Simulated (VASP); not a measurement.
# Sr4Mg7Sb8 (a cell with a defect): single point with PBE

Sr4Mg7Sb8 (a cell with a defect):

```
Mg Sb Sr
1.0
     9.32236    0.00000    0.00000
    -4.66118    8.07340    0.00000
     0.00000    0.00000    7.76532
Mg Sb Sr
7 8 4
Cartesian
  0.0427 2.7191 4.8922
  2.3959 1.3064 2.8890
  -3.5037 6.0540 3.8833
  -0.0041 5.4634 2.8889
  4.5820 2.7289 4.8779
  6.9350 1.3161 2.8746
  2.3208 6.6454 4.8778
  -0.0144 2.6861 2.0237
  2.3156 1.1907 5.7381
  -2.2073 6.8024 1.6960
  -0.1445 5.4518 5.7380
  4.6623 2.8450 2.0291
  6.9923 1.3492 5.7432
  2.4615 6.6569 2.0290
  4.5234 5.3060 6.0715
  -0.0190 0.0198 0.0009
  -2.3258 4.0153 0.0009
  4.7619 0.0615 -0.0295
  2.2161 3.9740 0.0311
```

```
Program             : VASP 6.6.1
Task                : single point
Functional          : PBE
Potentials or basis : VASP PAW PBE potentials, release 64 (Mg, Sb, Sr_sv)
Cutoff              : 520 eV
k mesh              : 2 × 2 × 2
Occupations         : fermi-dirac, width 0.1 eV
Spin                : no spin polarisation
```

```
Pressure               : 1.8 GPa
Largest force          : 0.052 eV/Å
Band gap on the k mesh : none (metal or under the smearing width)
```

Forces on the atoms (eV/Å):
```
Mg  -0.003 -0.002 -0.006
Mg  -0.005 -0.004 -0.001
Mg  -0.001 -0.001 -0.001
Mg  -0.006 -0.003 -0.001
Mg   0.006  0.004  0.002
Mg   0.004  0.003  0.006
Mg   0.006  0.002  0.002
Sb  -0.009 -0.003  0.004
Sb  -0.003 -0.012  0.006
Sb   0.033  0.017 -0.036
Sb  -0.011  0.003  0.006
Sb  -0.002  0.010 -0.007
Sb   0.003  0.005  0.000
Sb   0.007 -0.001 -0.008
Sb  -0.019 -0.016  0.032
Sr  -0.006  0.013  0.000
Sr   0.008 -0.012  0.000
Sr   0.009  0.004 -0.001
Sr  -0.010 -0.006  0.004
```

Stress tensor (GPa, compression positive):
```
 1.87  0.60 -0.84
 0.60  1.18 -0.49
-0.84 -0.49  2.42
```

Levels at points of the mesh, in eV from the Fermi level:
| k point | band 43 | band 44 | band 45 | band 46 | band 47 | band 48 | band 49 | band 50 | band 51 | band 52 |
| --- | --- | --- | --- | --- | --- | --- | --- | --- | --- | --- |
| (0.00, 0.00, 0.00) | -0.60 | -0.53 | -0.22 | 0.26 | 0.42 | 0.53 | 1.26 | 1.40 | 1.49 | 2.14 |
| (0.50, 0.00, 0.00) | -0.74 | -0.72 | -0.32 | -0.26 | -0.09 | 0.02 | 2.02 | 2.02 | 2.71 | 2.71 |
| (0.00, 0.50, 0.00) | -0.67 | -0.54 | -0.39 | -0.38 | -0.27 | -0.07 | 1.87 | 2.09 | 2.56 | 2.74 |
| (0.50, 0.50, 0.00) | -0.67 | -0.54 | -0.39 | -0.38 | -0.27 | -0.07 | 1.87 | 2.09 | 2.56 | 2.74 |
| (0.00, 0.00, 0.50) | -0.42 | -0.37 | -0.21 | -0.14 | 0.02 | 0.22 | 1.69 | 1.72 | 1.80 | 1.82 |
| (0.50, 0.00, 0.50) | -0.83 | -0.72 | -0.68 | -0.46 | -0.23 | 0.01 | 2.01 | 2.18 | 2.35 | 2.38 |
| (0.00, 0.50, 0.50) | -0.88 | -0.68 | -0.60 | -0.42 | -0.18 | -0.15 | 2.06 | 2.12 | 2.31 | 2.40 |
| (0.50, 0.50, 0.50) | -0.88 | -0.68 | -0.60 | -0.42 | -0.18 | -0.15 | 2.06 | 2.12 | 2.31 | 2.40 |

Run time: 12 min on 1 thread of AMD EPYC 9R45 (Zen 5) (shared host), peak memory 0.7 GiB.

Caveat: the k mesh is coarse (spacing up to 0.40 Å⁻¹), so the values aren't converged. Spin-orbit coupling is left out, which matters for the levels of Sb.
